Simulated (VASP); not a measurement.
# BaPdO3 (Pm-3m) in VASP: further runs

The runs below take BaPdO3 through single point, with PBEsol.

All numbers are computed with VASP 6.6.1; they aren't measurements. Logs are shortened: lines on timing, memory, paths and dates and some standing lists are left out, and cuts for length are marked.

## (1) The structure

It takes space group Pm-3m (No. 221, cubic). The conventional cell has a = 3.986 Å, b = 3.986 Å, c = 3.986 Å, α = 90.00°, β = 90.00°, γ = 90.00°. Ba (site symmetry m-3m) has 12 O at 2.82 Å as nearest neighbours. Pd (site symmetry m-3m) has 6 O at 1.99 Å as nearest neighbours. O (site symmetry 4/mmm) has 2 Pd at 1.99 Å as nearest neighbours.

The cell comes from a database or a generator and needn't be the stable form of this composition.

## (2) Single point, PBEsol

File INCAR:

```
  ALGO = Normal
  EDIFF = 1E-6
  ENCUT = 520
  GGA = PS
  ISIF = 2
  ISMEAR = -1
  LASPH = T
  LCHARG = F
  LREAL = F
  LWAVE = F
  NBANDS = 27
  NELM = 100
  PREC = Accurate
  SIGMA = 0.1
```

File KPOINTS:

```
k-points
0
Gamma
  6 6 6
```

File POSCAR:

```
BaPdO3
1.0
    3.9858008618      0.0000000000      0.0000000000
    0.0000000000      3.9858008618      0.0000000000
    0.0000000000      0.0000000000      3.9858008618
Ba Pd O
1 1 3
Direct
    0.0000000000      0.0000000000      0.0000000000
    0.5000000000      0.5000000000      0.5000000000
    0.0000000000      0.5000000000      0.5000000000
    0.5000000000      0.0000000000      0.5000000000
    0.5000000000      0.5000000000      0.0000000000
```

Potentials or basis: VASP PAW PBE potentials, release 64 (Ba_sv, Pd, O).

Launch:

```bash
> cat potpaw_PBE.64/Ba_sv/POTCAR potpaw_PBE.64/Pd/POTCAR potpaw_PBE.64/O/POTCAR > POTCAR
> mpirun -np 1 vasp_std > vasp.out
```

OUTCAR:

```text
EDIFF = 1E-6
   ENCUT = 520
   GGA = PS
   ISIF = 2
   ISMEAR = -1
   LASPH = T
   LREAL = F
   NELM = 100
   PREC = Accurate

 ion  position               nearest neighbor table
   1  0.000  0.000  0.000-   3 2.82   4 2.82   5 2.82   3 2.82   4 2.82   3 2.82   5 2.82   3 2.82
                             4 2.82   5 2.82   4 2.82   5 2.82   2 3.45   2 3.45   2 3.45   2 3.45
   2  0.500  0.500  0.500-   3 1.99   4 1.99   5 1.99   5 1.99   4 1.99   3 1.99   1 3.45   1 3.45
                             1 3.45   1 3.45   1 3.45   1 3.45   1 3.45   1 3.45
   3  0.000  0.500  0.500-   2 1.99   2 1.99   1 2.82   1 2.82   1 2.82   1 2.82
   4  0.500  0.000  0.500-   2 1.99   2 1.99   1 2.82   1 2.82   1 2.82   1 2.82
   5  0.500  0.500  0.000-   2 1.99   2 1.99   1 2.82   1 2.82   1 2.82   1 2.82

  LATTYP: Found a simple cubic cell.
 ALAT       =     3.9858008618

  Lattice vectors:

 A1 = (   3.9858008618,   0.0000000000,   0.0000000000)
 A2 = (   0.0000000000,   3.9858008618,   0.0000000000)
 A3 = (   0.0000000000,   0.0000000000,   3.9858008618)

Analysis of symmetry for initial positions (statically):
=====================================================================
 Subroutine PRICEL returns:
 Original cell was already a primitive cell.

 Routine SETGRP: Setting up the symmetry group for a
 simple cubic supercell.

 Subroutine GETGRP returns: Found 48 space group operations
 (whereof 48 operations were pure point group operations)
 out of a pool of 48 trial point group operations.

The static configuration has the point symmetry O_h .

Analysis of symmetry for dynamics (positions and initial velocities):
=====================================================================
 Subroutine PRICEL returns:
 Original cell was already a primitive cell.

 Routine SETGRP: Setting up the symmetry group for a
 simple cubic supercell.

 Subroutine GETGRP returns: Found 48 space group operations
 (whereof 48 operations were pure point group operations)
 out of a pool of 48 trial point group operations.

The dynamic configuration has the point symmetry O_h .

 Subroutine INISYM returns: Found 48 space group operations
 (whereof 48 operations are pure point group operations),
 and found     1 'primitive' translations

----------------------------------------------------------------------------------------

                                     Primitive cell

  volume of cell :      63.3209

  direct lattice vectors                    reciprocal lattice vectors
     3.985800862  0.000000000  0.000000000     0.250890608  0.000000000  0.000000000
[... 92 lines left out ...]
   NFREE  =      0    steps in history (QN), initial steepest desc. (CG)
   ISIF   =      2    stress and relaxation
   ISYM   =      2    0-nonsym 1-usesym 2-fastsym
   POTIM  = 0.5000    time-step for ionic-motion
   TEBEG  =    0.0;   TEEND  =   0.0 temperature during run
   PSTRESS=    0.0 pullay stress
   NELECT =      38.0000    total number of electrons
   NUPDOWN=      -1.0000    fix difference up-down
   EMIN   =  10.00;   EMAX   =-10.00  energy-range for DOS
   EFERMI =   0.00;   METHOD = LEGACY
   ISMEAR =    -1;   SIGMA  =   0.10  broadening in eV -4-tet -1-fermi 0-gaus
   EFERMI_NEDOS =   21; number of points for ismear=-14 and -15
   IALGO  =     38    algorithm
   IMIX   =      4    mixing-type and parameters
     AMIX     =   0.40;   BMIX     =  1.00
     AMIX_MAG =   1.60;   BMIX_MAG =  1.00
  volume/ion in A,a.u.               =      12.66        85.46
  Fermi-wavevector in a.u.,A,eV,Ry     =   1.380873  2.609472 25.943732  1.906810
  Thomas-Fermi vector in A             =   2.505710
   LORBIT       =      0    0 simple, 1 ext, 2 COOP (PROOUT), +10 PAW based schemes
   GGA     = PS    functional components
   LHFCALC =     F    Hartree Fock is set to
   AEXX    =    0.0000 exact exchange contribution
   IVDW    =     0    specifies the selected vdW correction
   LEPSILON=     F    determine dielectric tensor
   LRPA    =     F    only Hartree local field effects (RPA)
 non-spin polarized calculation
  energy-cutoff  :      520.00
  volume of cell :       63.32
 maximum number of plane-waves:      1743
 NGX is ok and might be reduce to    30
   NGX = 15   NGY = 15   NGZ = 15

 number of electron      37.9999978 magnetization

 Free energy of the ion-electron system (eV)
  ---------------------------------------------------
  ext. energy  EPLUGINS =         0.00000000
  ---------------------------------------------------
  free energy    TOTEN  =       -30.64231144 eV

  energy without entropy =      -30.50683681  energy(sigma->0) =      -30.57457412

 E-fermi :   4.4715     XC(G=0): -11.8272

 val. band max:        4.4710978869   @ k =   0.5000   0.0000   0.0000
 cond. band min:       4.4763936489   @ k =   0.5000   0.3333   0.3333
 fundamental gap:      0.0052957621
 Fermi energy:         4.4715020836

 k-point     1 :       0.0000    0.0000    0.0000
  band No.  band energies     occupation
      1     -20.6312      2.00000
      2     -13.3855      2.00000
      3     -12.6701      2.00000
      4     -12.6701      2.00000
      5      -5.8219      2.00000
      6      -5.8219      2.00000
[... 589 lines left out ...]
     26      14.5222      0.00000
     27      16.5580      0.00000

------------------------ aborting loop because EDIFF is reached ----------------------------------------

  FORCE on cell =-STRESS in cart. coord.  units (eV):
  Direction    XX          YY          ZZ          XY          YZ          ZX
  --------------------------------------------------------------------------------------
  -------------------------------------------------------------------------------------
  Total        2.8654727      2.8654727      2.8654727      0.0000000     -0.0000000     -0.0000000
  in kB       72.5036826     72.5036826     72.5036826      0.0000000     -0.0000000     -0.0000000
  external PRESSURE =      72.5036826 kB  Pullay stress =       0.0000000 kB

 VOLUME and BASIS-vectors are now :
 -----------------------------------------------------------------------------
  energy-cutoff  :      520.00
  volume of cell :       63.32
      direct lattice vectors                 reciprocal lattice vectors
     3.985800862  0.000000000  0.000000000     0.250890608  0.000000000  0.000000000
     0.000000000  3.985800862  0.000000000     0.000000000  0.250890608  0.000000000
     0.000000000  0.000000000  3.985800862     0.000000000  0.000000000  0.250890608

 POSITION                                       TOTAL-FORCE (eV/Angst)
 -----------------------------------------------------------------------------------
      0.00000      0.00000      0.00000         0.000000      0.000000      0.000000
      1.99290      1.99290      1.99290         0.000000      0.000000      0.000000
      0.00000      1.99290      1.99290         0.000000      0.000000      0.000000
      1.99290      0.00000      1.99290         0.000000      0.000000      0.000000
      1.99290      1.99290      0.00000         0.000000      0.000000      0.000000
 -----------------------------------------------------------------------------------
    total drift:                                0.000000      0.000000     -0.000000

  FREE ENERGIE OF THE ION-ELECTRON SYSTEM (eV)
  ---------------------------------------------------
  free  energy   TOTEN  =       -30.6423114350 eV

  energy  without entropy=      -30.5068368090  energy(sigma->0) =      -30.57457412
```

OSZICAR:

```text
N       E                     dE             d eps       ncg     rms          rms(c)
DAV:   1     0.247358106480E+03    0.24736E+03   -0.20684E+04  1080   0.139E+03
DAV:   2    -0.236052223016E+02   -0.27096E+03   -0.26201E+03  1343   0.313E+02
DAV:   3    -0.387147302326E+02   -0.15110E+02   -0.14983E+02  1309   0.756E+01
DAV:   4    -0.389450344857E+02   -0.23030E+00   -0.22994E+00  1457   0.827E+00
DAV:   5    -0.389488639657E+02   -0.38295E-02   -0.38291E-02  1266   0.831E-01    0.304E+01
DAV:   6    -0.333217253780E+02    0.56271E+01   -0.38979E+01  1202   0.539E+01    0.272E+01
DAV:   7    -0.307779530283E+02    0.25438E+01   -0.10909E+01  1140   0.317E+01    0.895E+00
DAV:   8    -0.306665164132E+02    0.11144E+00   -0.91963E-01  1187   0.864E+00    0.448E+00
DAV:   9    -0.306450758441E+02    0.21441E-01   -0.65180E-02  1168   0.231E+00    0.155E+00
DAV:  10    -0.306427143921E+02    0.23615E-02   -0.69256E-03  1426   0.668E-01    0.256E-01
DAV:  11    -0.306423094534E+02    0.40494E-03   -0.17744E-03  1317   0.359E-01    0.829E-02
DAV:  12    -0.306423114389E+02   -0.19855E-05   -0.13573E-04  1251   0.103E-01    0.138E-02
DAV:  13    -0.306423114350E+02    0.39149E-08   -0.82406E-06  1363   0.190E-02
   1 F= -.30642311E+02 E0= -.30574574E+02  d E =-.135475E+00
```

stdout:

```text
POSCAR found type information on POSCAR BaPdO
 POSCAR found :  3 types and       5 ions
 scaLAPACK will be used
 -----------------------------------------------------------------------------
|                                                                             |
|                                                                             |
|     You enforced a specific xc type in the INCAR file but a different       |
|     I HOPE YOU KNOW WHAT YOU ARE DOING!                                     |
|                                                                             |
 -----------------------------------------------------------------------------

 LDA part: xc-table for (Slater+PW92), standard interpolation
 POSCAR, INCAR and KPOINTS ok, starting setup
 FFT: planning ... GRIDC
 FFT: planning ... GRID_SOFT
 FFT: planning ... GRID
 WAVECAR not read
 entering main loop
```

Wall time 16 s (1 thread of AMD EPYC 9R45 (Zen 5), shared host); peak memory 0.16 GiB.

Results:

```yaml
Free_energy: -30.6423 eV
Pressure: 7.3 GPa
Band_gap_on_the_k_mesh: none (metal or under the smearing width)
```

Levels at points of the mesh, in eV from the Fermi level:
| k point | band 15 | band 16 | band 17 | band 18 | band 19 | band 20 | band 21 | band 22 | band 23 | band 24 |
| --- | --- | --- | --- | --- | --- | --- | --- | --- | --- | --- |
| (0.00, 0.00, 0.00) | -1.73 | -1.73 | -1.57 | -1.57 | -0.94 | -0.94 | -0.94 | 4.60 | 4.60 | 6.45 |
| (0.50, 0.00, 0.00) | -2.55 | -1.67 | -1.67 | -1.56 | 0.00 | 0.00 | 1.77 | 6.64 | 7.19 | 7.87 |
| (0.50, 0.50, 0.00) | -1.49 | -0.70 | -0.32 | -0.32 | -0.31 | 0.00 | 4.34 | 7.38 | 7.79 | 9.49 |
| (0.50, 0.50, 0.50) | -0.62 | -0.62 | 0.43 | 0.43 | 0.43 | 4.35 | 4.35 | 6.19 | 6.19 | 6.19 |

Caveat: the PAW data sets were made with another functional, which shifts forces and pressure a little. Spin-orbit coupling is left out, which matters for the levels of Ba.

## (3) Single point, PBEsol

This run uses another cell than the first one, of 13.02 Å³/atom, 1.028 times its volume.

File INCAR:

```
PREC     = Accurate       # precision mode
ENCUT    = 520            # plane-wave cutoff, eV
EDIFF    = 1E-7           # SCF threshold, eV
ISMEAR   = -1             # smearing method
SIGMA    = 0.1            # smearing width, eV
LREAL    = F              # projectors in reciprocal space
LASPH    = T              # aspherical terms in the spheres
NELM     = 60             # most SCF steps
ALGO     = Normal         # electronic algorithm
ISIF     = 2              # what is computed and relaxed
LWAVE    = F              # write WAVECAR
LCHARG   = T              # write CHGCAR
GGA      = PS             # functional
LELF     = T              # ELF
LVHAR    = T            
NBANDS   = 27             # bands
```

File KPOINTS:

```
Automatic mesh
0
Gamma
  6 6 6
```

POSCAR: that of step 2 with these lines changed.

```diff
@@ -2,5 +2,5 @@
 1.0
-    3.9858008618      0.0000000000      0.0000000000
-    0.0000000000      3.9858008618      0.0000000000
-    0.0000000000      0.0000000000      3.9858008618
+    4.0223698849      0.0000000000      0.0000000000
+    0.0000000000      4.0223698849      0.0000000000
+    0.0000000000      0.0000000000      4.0223698849
 Ba Pd O
```

Potentials or basis: VASP PAW PBE potentials, release 64 (Ba_sv, Pd, O).

Launch:

```bash
> cat potpaw_PBE.64/Ba_sv/POTCAR potpaw_PBE.64/Pd/POTCAR potpaw_PBE.64/O/POTCAR > POTCAR
> mpirun -np 1 vasp_std > vasp.out
```

Run time: 19 s. Hardware: 1 thread of AMD EPYC 9R45 (Zen 5), shared host; peak memory 0.15 GiB.

Results (log left out):

- Free energy: -30.6976 eV
- Pressure: 2.6 GPa
- Band gap on the k mesh: none (metal or under the smearing width)

Levels at points of the mesh, in eV from the Fermi level:
```tsv
k point	band 16	band 17	band 18	band 19	band 20	band 21	band 22	band 23
(0.00, 0.00, 0.00)	-1.62	-1.56	-1.56	-0.90	-0.90	-0.90	4.63	4.63
(0.50, 0.00, 0.00)	-1.57	-1.57	-1.56	0.01	0.01	1.66	6.59	7.10
(0.50, 0.50, 0.00)	-0.64	-0.30	-0.29	-0.29	-0.06	4.18	7.28	7.71
(0.50, 0.50, 0.50)	-0.55	0.39	0.39	0.39	4.19	4.19	6.14	6.14
```

Caveat: the PAW data sets were made with another functional, which shifts forces and pressure a little.

## (4) Single point, PBEsol

This run uses another cell than the first one, of 13.37 Å³/atom, 1.056 times its volume.

File INCAR:

```
  ALGO = Normal
  EDIFF = 1E-6
  ENCUT = 520
  GGA = PS
  ISIF = 2
  ISMEAR = -1
  LASPH = T
  LCHARG = T
  LELF = T
  LREAL = F
  LVHAR = T
  LWAVE = F
  NBANDS = 27
  NELM = 60
  PREC = Accurate
  SIGMA = 0.1
```

File KPOINTS:

```
k-points
0
Gamma
  6 6 6
```

POSCAR: that of step 3 with these lines changed.

```diff
@@ -2,5 +2,5 @@
 1.0
-    4.0223698849      0.0000000000      0.0000000000
-    0.0000000000      4.0223698849      0.0000000000
-    0.0000000000      0.0000000000      4.0223698849
+    4.0582858021      0.0000000000      0.0000000000
+    0.0000000000      4.0582858021      0.0000000000
+    0.0000000000      0.0000000000      4.0582858021
 Ba Pd O
```

Launch:

```bash
> cat potpaw_PBE.64/Ba_sv/POTCAR potpaw_PBE.64/Pd/POTCAR potpaw_PBE.64/O/POTCAR > POTCAR
> mpirun -np 1 vasp_std > vasp.out
```

Run time: 17 s. Hardware: 1 thread of AMD EPYC 9R45 (Zen 5), shared host; peak memory 0.16 GiB.

Results (log left out):

```
Free energy            : -30.7061 eV
Pressure               : -1.3 GPa
Band gap on the k mesh : none (metal or under the smearing width)
```

Levels at points of the mesh, in eV from the Fermi level:
| k point | band 16 | band 17 | band 18 | band 19 | band 20 | band 21 | band 22 | band 23 |
| --- | --- | --- | --- | --- | --- | --- | --- | --- |
| (0.00, 0.00, 0.00) | -1.52 | -1.52 | -1.52 | -0.85 | -0.85 | -0.85 | 4.66 | 4.66 |
| (0.50, 0.00, 0.00) | -1.56 | -1.48 | -1.48 | 0.02 | 0.02 | 1.56 | 6.55 | 7.01 |
| (0.50, 0.50, 0.00) | -0.58 | -0.28 | -0.27 | -0.27 | -0.11 | 4.03 | 7.19 | 7.63 |
| (0.50, 0.50, 0.50) | -0.50 | 0.36 | 0.36 | 0.36 | 4.03 | 4.03 | 6.10 | 6.10 |

Caveat: the PAW data sets were made with another functional, which shifts forces and pressure a little. Spin-orbit coupling is left out, which matters for the levels of Ba.

## (5) Single point, PBEsol

This run uses another cell than the first one, of 13.72 Å³/atom, 1.083 times its volume.

File INCAR:

```
ALGO = Normal ; EDIFF = 1E-6
ENCUT = 520 ; GGA = PS
ISIF = 2 ; ISMEAR = -1
LASPH = T ; LCHARG = F
LREAL = F ; LWAVE = F
NBANDS = 27 ; NELM = 60
PREC = Accurate ; SIGMA = 0.1
```

KPOINTS is that of step 4.

POSCAR: that of step 4 with these lines changed.

```diff
@@ -2,5 +2,5 @@
 1.0
-    4.0582858021      0.0000000000      0.0000000000
-    0.0000000000      4.0582858021      0.0000000000
-    0.0000000000      0.0000000000      4.0582858021
+    4.0935770152      0.0000000000      0.0000000000
+    0.0000000000      4.0935770152      0.0000000000
+    0.0000000000      0.0000000000      4.0935770152
 Ba Pd O
```

Launch:

```bash
> cat potpaw_PBE.64/Ba_sv/POTCAR potpaw_PBE.64/Pd/POTCAR potpaw_PBE.64/O/POTCAR > POTCAR
> mpirun -np 1 vasp_std > vasp.out
```

It took 16 s on 1 thread of AMD EPYC 9R45 (Zen 5), shared host; peak memory 0.16 GiB.

The run converged. Its results:

```yaml
Free_energy: -30.6747 eV
Pressure: -4.7 GPa
Band_gap_on_the_k_mesh: none (metal or under the smearing width)
```

Levels at points of the mesh, in eV from the Fermi level:
```csv
k point,band 15,band 16,band 17,band 18,band 19,band 20,band 21,band 22,band 23,band 24
"(0.00, 0.00, 0.00)",-1.57,-1.43,-1.43,-1.43,-0.81,-0.81,-0.81,4.69,4.69,5.76
"(0.50, 0.00, 0.00)",-2.14,-1.56,-1.40,-1.40,0.03,0.03,1.47,6.50,6.92,7.72
"(0.50, 0.50, 0.00)",-1.35,-0.52,-0.27,-0.25,-0.25,-0.16,3.88,7.10,7.55,9.08
"(0.50, 0.50, 0.50)",-0.45,-0.45,0.34,0.34,0.34,3.89,3.89,6.05,6.05,6.05
```

Caveat: the PAW data sets were made with another functional, which shifts forces and pressure a little.

## (6) Overview

```tsv
cell	gap on the mesh (eV)	pressure (GPa)
Pm-3m, 12.66 Å³/atom	none	7.3
Pm-3m, 13.02 Å³/atom	none	2.6
Pm-3m, 13.37 Å³/atom	none	-1.3
Pm-3m, 13.72 Å³/atom	none	-4.7
```

Alike in all rows: task single point; level PBEsol; potentials or basis VASP PAW PBE potentials, release 64 (Ba_sv, Pd, O); no spin polarisation; k mesh 6 × 6 × 6; cutoff (eV) 520; smearing fermi-dirac 0.1 eV.

Every run on the cell as given and a fine mesh finds a metal.

Caveats: the PAW data sets were made with another functional, which shifts forces and pressure a little.

Total energies depend on the potentials used, so only differences within one code and one set of settings carry meaning.
